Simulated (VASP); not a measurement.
# SrCo2As2: structure and properties in VASP, part 6 of 8

Aim: relax SrCo2As2 with AM05, compute its properties on that cell and hold them against experiment. The start is a computed cell from the Materials Project.

VASP 6.6.1; AM05, spin-polarised from a ferromagnetic start; plane waves and PAW (Sr_sv, Co, As).

Still holding for the runs below: The magnetic state follows from one typed start and may not be the lowest.

So far, moment of the cell, from the last line of the log (μB): step 2 (full relaxation (AM05)) 0.950; step 4 (density, ELF and potential (AM05)) 0.950; step 5 (bands along the symmetry lines (AM05)) 0.946; step 6 (density of states (AM05)) 0.824. The relaxed cell has a = 3.891, c = 11.515 Å (conventional setting).

## 7. Vibrations at Γ (AM05)

Zone-centre modes test whether the atoms sit at a minimum within this cell. IBRION = 8 takes the force constants from linear response, which needs tightly converged orbitals.

File INCAR:

```
SYSTEM = SrCo2As2
PREC = Accurate
ENCUT = 400
EDIFF = 1E-08
NELM = 100
ISMEAR = 1
SIGMA = 0.2
LREAL = .FALSE.
ALGO = Normal
GGA = AM
NBANDS = 27
ISPIN = 2
MAGMOM = 0.011 0.452 0.452 0 0
LMAXMIX = 4
LORBIT = 11
LWAVE = .FALSE.
LCHARG = .FALSE.
KPAR = 4
IBRION = 8
ISIF = 2
```

File POSCAR:

```
SrCo2As2
1.0
   -1.9452979352      1.9452979352      5.7573580033
    1.9452979352     -1.9452979352      5.7573580033
    1.9452979352      1.9452979352     -5.7573580033
Sr Co As
1 2 2
Direct
    0.0000000000      0.0000000000      0.0000000000
    0.7500000000      0.2500000000      0.5000000000
    0.2500000000      0.7500000000      0.5000000000
    0.3557672873      0.3557672873      0.0000000000
    0.6442327127      0.6442327127      0.0000000000
```

File KPOINTS:

```
Automatic mesh
0
Gamma
11 11 11
0 0 0
```

The projector-augmented-wave data sets are Sr_sv, Co and As (PBE family, release 64).

Started as:

```
mpirun -np 4 vasp_std
```

The log of the run:

```text
[... set-up lines as in an earlier step ...]
 entering main loop
       N       E                     dE             d eps       ncg     rms          rms(c)
DAV:   1     0.245865658775E+03    0.24587E+03   -0.14134E+04 13608   0.118E+03
DAV:   2    -0.126911070002E+02   -0.25856E+03   -0.24837E+03 13759   0.300E+02
DAV:   3    -0.317571300647E+02   -0.19066E+02   -0.18573E+02 17027   0.921E+01
DAV:   4    -0.325420250080E+02   -0.78489E+00   -0.77992E+00 22494   0.167E+01
DAV:   5    -0.325617944520E+02   -0.19769E-01   -0.19752E-01 18714   0.217E+00    0.292E+01
DAV:   6    -0.433232187065E+02   -0.10761E+02   -0.92047E+01 16988   0.117E+02    0.315E+01
DAV:   7    -0.292274045500E+02    0.14096E+02   -0.40405E+01 16906   0.969E+01    0.864E+00
DAV:   8    -0.296813815875E+02   -0.45398E+00   -0.48794E+00 15987   0.975E+00    0.704E+00
DAV:   9    -0.294776283000E+02    0.20375E+00   -0.68726E-01 19381   0.947E+00    0.203E+00
DAV:  10    -0.294841555575E+02   -0.65273E-02   -0.64522E-02 18006   0.153E+00    0.118E+00
DAV:  11    -0.294937617508E+02   -0.96062E-02   -0.20203E-02 21041   0.119E+00    0.718E-01
DAV:  12    -0.294967030743E+02   -0.29413E-02   -0.44928E-03 19289   0.551E-01    0.503E-01
DAV:  13    -0.294995497510E+02   -0.28467E-02   -0.69342E-03 19209   0.859E-01    0.177E-01
DAV:  14    -0.294996237395E+02   -0.73988E-04   -0.83415E-04 18030   0.238E-01    0.132E-01
DAV:  15    -0.294997029741E+02   -0.79235E-04   -0.81924E-05 20823   0.872E-02    0.517E-02
DAV:  16    -0.294996922747E+02    0.10699E-04   -0.12331E-04 19326   0.108E-01    0.423E-02
DAV:  17    -0.294997099017E+02   -0.17627E-04   -0.33095E-05 18694   0.611E-02    0.136E-02
DAV:  18    -0.294997091917E+02    0.71003E-06   -0.86055E-06 19748   0.264E-02    0.859E-03
DAV:  19    -0.294997098783E+02   -0.68654E-06   -0.13481E-06 18261   0.115E-02    0.312E-03
DAV:  20    -0.294997098881E+02   -0.98453E-08   -0.38790E-07 20678   0.567E-03    0.157E-03
DAV:  21    -0.294997098696E+02    0.18527E-07   -0.32247E-08 14116   0.110E-03    0.129E-03
DAV:  22    -0.294997098852E+02   -0.15592E-07   -0.11091E-08  9160   0.117E-03    0.472E-04
DAV:  23    -0.294997098914E+02   -0.62782E-08   -0.13481E-08 10941   0.101E-03
   1 F= -.29499710E+02 E0= -.29501257E+02  d E =0.464215E-02  mag=     0.8755
 Linear response reoptimize wavefunctions to high precision
DAV:   1    -0.294997098904E+02    0.10209E-08   -0.27892E-09  9807   0.560E-04
DAV:   2    -0.294997098905E+02   -0.40473E-10   -0.40860E-10  8511   0.123E-04
 Linear response DOF=           6
 Linear response progress:
  Degree of freedom:   1/  6
       N       E                     dE             d eps       ncg     rms          rms(c)
RMM:   1    -0.289283183696E+00   -0.28928E+00    0.70536E-01 39311   0.325E+00
RMM:   2    -0.290748439328E+00   -0.14653E-02   -0.44749E-02 41440   0.668E-01    0.249E-01
RMM:   3    -0.291745153003E+00   -0.99671E-03   -0.41788E-03 48640   0.207E-01    0.190E-01
RMM:   4    -0.291695867155E+00    0.49286E-04   -0.55637E-04 51970   0.992E-02    0.657E-02
RMM:   5    -0.291905034687E+00   -0.20917E-03   -0.89834E-05 55340   0.320E-02    0.300E-02
RMM:   6    -0.291971547217E+00   -0.66513E-04   -0.17423E-05 52036   0.143E-02    0.129E-02
RMM:   7    -0.292006573450E+00   -0.35026E-04   -0.41216E-06 43039   0.115E-02    0.544E-03
RMM:   8    -0.292004283980E+00    0.22895E-05   -0.18897E-06 42502   0.866E-03    0.331E-03
RMM:   9    -0.291986033983E+00    0.18250E-04    0.24884E-08 50434   0.357E-03    0.562E-04
RMM:  10    -0.291984548245E+00    0.14857E-05   -0.29817E-07 59480   0.166E-03    0.321E-04
RMM:  11    -0.291983605535E+00    0.94271E-06   -0.82471E-07 58890   0.975E-04    0.164E-04
RMM:  12    -0.291983268043E+00    0.33749E-06   -0.10640E-06 59205   0.615E-04    0.875E-05
RMM:  13    -0.291983249891E+00    0.18151E-07   -0.89950E-07 61674   0.415E-04    0.615E-05
RMM:  14    -0.291983126134E+00    0.12376E-06   -0.66392E-07 59897   0.303E-04    0.167E-05
RMM:  15    -0.291983143888E+00   -0.17754E-07   -0.50137E-07 59591   0.235E-04    0.113E-05
RMM:  16    -0.291983134637E+00    0.92508E-08   -0.37734E-07 60493   0.191E-04    0.661E-06
RMM:  17    -0.291983122767E+00    0.11870E-07   -0.28312E-07 60509   0.163E-04    0.476E-06
RMM:  18    -0.291983122731E+00    0.36007E-10   -0.22603E-07 58323   0.146E-04    0.243E-06
RMM:  19    -0.291983123282E+00   -0.55132E-09   -0.17411E-07 57291   0.134E-04    0.249E-06
RMM:  20    -0.291983121871E+00    0.14109E-08   -0.14792E-07 56023   0.126E-04    0.136E-06
RMM:  21    -0.291983120354E+00    0.15174E-08   -0.11661E-07 54865   0.120E-04    0.171E-06
RMM:  22    -0.291983121738E+00   -0.13838E-08   -0.10638E-07 54474   0.116E-04    0.509E-07
RMM:  23    -0.291983122745E+00   -0.10077E-08   -0.86249E-08 53100   0.114E-04    0.935E-07
 first order change of Fermi-energy  -0.80038E-04
 force on displaced ion       1 direction 1 :  -3.543   0.000  -0.000
 Linear response progress:
  Degree of freedom:   2/  6
       N       E                     dE             d eps       ncg     rms          rms(c)
RMM:   1    -0.314561937783E+00   -0.31456E+00    0.76832E-01 23320   0.335E+00
RMM:   2    -0.317888142203E+00   -0.33262E-02   -0.46180E-02 23477   0.718E-01    0.281E-01
RMM:   3    -0.318641110987E+00   -0.75297E-03   -0.44342E-03 25803   0.233E-01    0.211E-01
RMM:   4    -0.318442518442E+00    0.19859E-03   -0.61461E-04 27807   0.114E-01    0.781E-02
RMM:   5    -0.318616802480E+00   -0.17428E-03   -0.82316E-05 29080   0.388E-02    0.269E-02
RMM:   6    -0.318673491033E+00   -0.56689E-04   -0.18231E-05 23445   0.295E-02    0.157E-02
RMM:   7    -0.318695893132E+00   -0.22402E-04   -0.71947E-06 22600   0.228E-02    0.757E-03
RMM:   8    -0.318701026777E+00   -0.51336E-05   -0.30135E-06 27086   0.837E-03    0.344E-03
RMM:   9    -0.318689971113E+00    0.11056E-04   -0.12712E-06 32105   0.370E-03    0.164E-03
RMM:  10    -0.318684375239E+00    0.55959E-05   -0.43198E-07 32471   0.193E-03    0.441E-04
RMM:  11    -0.318684328679E+00    0.46560E-07   -0.38213E-07 33867   0.107E-03    0.190E-04
RMM:  12    -0.318684017343E+00    0.31134E-06   -0.14615E-07 34391   0.657E-04    0.100E-04
RMM:  13    -0.318683724243E+00    0.29310E-06   -0.53427E-08 35144   0.441E-04    0.435E-05
RMM:  14    -0.318683674120E+00    0.50124E-07   -0.75781E-08 34361   0.321E-04    0.171E-05
RMM:  15    -0.318683694298E+00   -0.20179E-07   -0.84630E-08 35248   0.246E-04    0.739E-06
RMM:  16    -0.318683678317E+00    0.15981E-07   -0.66862E-08 35068   0.199E-04    0.451E-06
RMM:  17    -0.318683663951E+00    0.14366E-07   -0.67884E-08 35168   0.169E-04    0.308E-06
RMM:  18    -0.318683640973E+00    0.22979E-07   -0.61688E-08 34626   0.148E-04    0.207E-06
RMM:  19    -0.318683644581E+00   -0.36088E-08   -0.60474E-08 33177   0.134E-04    0.145E-06
 first order change of Fermi-energy  -0.28695E-03
 force on displaced ion       1 direction 3 :   0.000   0.000  -3.718
 Linear response progress:
  Degree of freedom:   3/  6
       N       E                     dE             d eps       ncg     rms          rms(c)
RMM:   1    -0.177328947092E+00   -0.17733E+00   -0.15779E-01 67486   0.205E+00
RMM:   2    -0.169566164255E+00    0.77628E-02   -0.73430E-03 56681   0.663E-01    0.206E-01
RMM:   3    -0.169774417782E+00   -0.20825E-03   -0.82461E-04 64654   0.155E-01    0.110E-01
RMM:   4    -0.169858148366E+00   -0.83731E-04   -0.75898E-05 72502   0.496E-02    0.612E-02
RMM:   5    -0.170102680765E+00   -0.24453E-03   -0.70151E-05 72690   0.437E-02    0.169E-02
RMM:   6    -0.170121683621E+00   -0.19003E-04   -0.18801E-05 62320   0.346E-02    0.447E-02
RMM:   7    -0.170114029512E+00    0.76541E-05   -0.80331E-06 59821   0.265E-02    0.435E-03
RMM:   8    -0.170112377651E+00    0.16519E-05   -0.21536E-06 82288   0.662E-03    0.205E-03
RMM:   9    -0.170109540206E+00    0.28374E-05   -0.25837E-07 81602   0.256E-03    0.125E-03
RMM:  10    -0.170107512536E+00    0.20277E-05   -0.10302E-07 71347   0.217E-03    0.881E-04
RMM:  11    -0.170104936575E+00    0.25760E-05   -0.41585E-08 78494   0.118E-03    0.185E-04
RMM:  12    -0.170104221690E+00    0.71488E-06   -0.33687E-08 97981   0.456E-04    0.909E-05
RMM:  13    -0.170103768732E+00    0.45296E-06   -0.10905E-08 98080   0.229E-04    0.421E-05
RMM:  14    -0.170103539128E+00    0.22960E-06   -0.95059E-09100155   0.134E-04    0.121E-05
RMM:  15    -0.170103526195E+00    0.12933E-07    0.54147E-09102381   0.942E-05    0.674E-06
RMM:  16    -0.170103529236E+00   -0.30411E-08   -0.16443E-08103629   0.772E-05    0.252E-06
 first order change of Fermi-energy   0.78142E-05
 force on displaced ion       2 direction 1 : -11.023  -0.000   0.001
 Linear response progress:
  Degree of freedom:   4/  6
       N       E                     dE             d eps       ncg     rms          rms(c)
RMM:   1    -0.182087579363E+00   -0.18209E+00   -0.15504E-01 40470   0.204E+00
RMM:   2    -0.175093933148E+00    0.69936E-02   -0.77194E-03 33480   0.630E-01    0.232E-01
RMM:   3    -0.175190616591E+00   -0.96683E-04   -0.90056E-04 38112   0.156E-01    0.124E-01
RMM:   4    -0.175226239312E+00   -0.35623E-04   -0.10681E-04 44548   0.553E-02    0.684E-02
RMM:   5    -0.175502777873E+00   -0.27654E-03   -0.18988E-04 44957   0.875E-02    0.119E-01
RMM:   6    -0.175440786416E+00    0.61991E-04   -0.95672E-05 37284   0.742E-02    0.170E-02
RMM:   7    -0.175461622668E+00   -0.20836E-04   -0.10708E-05 42932   0.180E-02    0.747E-03
RMM:   8    -0.175459708515E+00    0.19142E-05   -0.21487E-06 40531   0.117E-02    0.496E-03
RMM:   9    -0.175455398996E+00    0.43095E-05   -0.78512E-07 43324   0.637E-03    0.243E-03
RMM:  10    -0.175450382470E+00    0.50165E-05   -0.46160E-07 52440   0.274E-03    0.933E-04
RMM:  11    -0.175448051357E+00    0.23311E-05   -0.10365E-07 54164   0.117E-03    0.379E-04
RMM:  12    -0.175446137788E+00    0.19136E-05   -0.91520E-08 56642   0.546E-04    0.184E-04
RMM:  13    -0.175445767389E+00    0.37040E-06   -0.52745E-09 56914   0.304E-04    0.812E-05
RMM:  14    -0.175445679911E+00    0.87478E-07    0.22843E-09 59404   0.178E-04    0.325E-05
RMM:  15    -0.175445674752E+00    0.51594E-08    0.75172E-09 60595   0.121E-04    0.140E-05
 first order change of Fermi-energy  -0.11209E-02
 force on displaced ion       2 direction 3 :  -0.000   0.000  -8.990
 Linear response progress:
  Degree of freedom:   5/  6
       N       E                     dE             d eps       ncg     rms          rms(c)
RMM:   1    -0.466882351367E-01   -0.46688E-01    0.79441E-02103749   0.108E+00
RMM:   2    -0.444748940902E-01    0.22133E-02   -0.40489E-03 62270   0.552E-01    0.139E-01
RMM:   3    -0.448694646592E-01   -0.39457E-03   -0.12540E-03 80153   0.147E-01    0.899E-02
RMM:   4    -0.450723104014E-01   -0.20285E-03   -0.19011E-04 84001   0.576E-02    0.222E-02
RMM:   5    -0.451013446993E-01   -0.29034E-04   -0.41043E-05 94072   0.207E-02    0.844E-03
RMM:   6    -0.451001173199E-01    0.12274E-05   -0.61918E-06 79711   0.133E-02    0.142E-02
RMM:   7    -0.450985535228E-01    0.15638E-05   -0.22115E-06 76661   0.104E-02    0.401E-03
RMM:   8    -0.450967514694E-01    0.18021E-05   -0.17155E-06 92897   0.405E-03    0.140E-03
RMM:   9    -0.450970715971E-01   -0.32013E-06   -0.20145E-07 83855   0.264E-03    0.131E-03
RMM:  10    -0.450970824245E-01   -0.10827E-07   -0.74079E-08 81803   0.187E-03    0.333E-04
RMM:  11    -0.450968887108E-01    0.19371E-06   -0.29693E-08 98836   0.805E-04    0.124E-04
RMM:  12    -0.450969294029E-01   -0.40692E-07    0.61496E-10 98339   0.418E-04    0.530E-05
RMM:  13    -0.450970355557E-01   -0.10615E-06    0.73492E-09100001   0.227E-04    0.220E-05
RMM:  14    -0.450970535810E-01   -0.18025E-07    0.73482E-08103149   0.140E-04    0.122E-05
RMM:  15    -0.450970522874E-01    0.12936E-08    0.95351E-09100839   0.983E-05    0.438E-06
 first order change of Fermi-energy  -0.20374E-04
 force on displaced ion       4 direction 1 : -10.767   0.000   0.000
 Linear response progress:
  Degree of freedom:   6/  6
       N       E                     dE             d eps       ncg     rms          rms(c)
RMM:   1    -0.549944362242E-01   -0.54994E-01    0.68504E-02 32976   0.108E+00
RMM:   2    -0.517417477131E-01    0.32527E-02   -0.39144E-03 21078   0.514E-01    0.254E-01
RMM:   3    -0.526287368740E-01   -0.88699E-03   -0.33362E-03 19345   0.414E-01    0.235E-01
RMM:   4    -0.520765730668E-01    0.55216E-03   -0.23818E-03 18755   0.355E-01    0.131E-01
RMM:   5    -0.521585049692E-01   -0.81932E-04   -0.25872E-04 24259   0.839E-02    0.202E-02
RMM:   6    -0.521549891677E-01    0.35158E-05   -0.60459E-05 27986   0.329E-02    0.118E-02
RMM:   7    -0.521507047387E-01    0.42844E-05   -0.13928E-05 31103   0.126E-02    0.552E-03
RMM:   8    -0.521495052160E-01    0.11995E-05   -0.23755E-06 30330   0.612E-03    0.189E-03
RMM:   9    -0.521491678031E-01    0.33741E-06   -0.28604E-07 33057   0.277E-03    0.937E-04
RMM:  10    -0.521487155618E-01    0.45224E-06   -0.12169E-08 32728   0.138E-03    0.383E-04
RMM:  11    -0.521485819847E-01    0.13358E-06    0.62496E-08 33114   0.702E-04    0.143E-04
RMM:  12    -0.521486112222E-01   -0.29237E-07    0.91626E-08 33307   0.371E-04    0.608E-05
RMM:  13    -0.521486822764E-01   -0.71054E-07    0.72215E-08 34794   0.207E-04    0.307E-05
RMM:  14    -0.521486828703E-01   -0.59387E-09    0.63321E-08 34886   0.130E-04    0.142E-05
 first order change of Fermi-energy  -0.41129E+00
 force on displaced ion       4 direction 3 :   0.000   0.000 -10.874
 Linear response finished
```

Wall time 40 min (4 MPI ranks of Intel Xeon 6975P-C (Granite Rapids), shared host); peak memory 8.8 GiB; 2.7 h of CPU time.

(Continued in part 7 of 8.)

[Lines on the potential files, build, host, timing and source positions are cut from VASP's logs without a mark.]

[Logs are printed without paths, hosts, clocks, repeated set-up lines and the standing remarks that a program may print on its own settings, such as how far it seeks lower states.]

[Hosts, paths, dates, database ids (printed as entryN), source tags and the programs' standing remarks are cut or masked in the printed files.]

[A measured line is paired with the nearest computed mode of its activity, which favours agreement.]

[In band tables of VASP the shares of atoms and orbitals are scaled to a sum of 1 inside the atoms' spheres.]
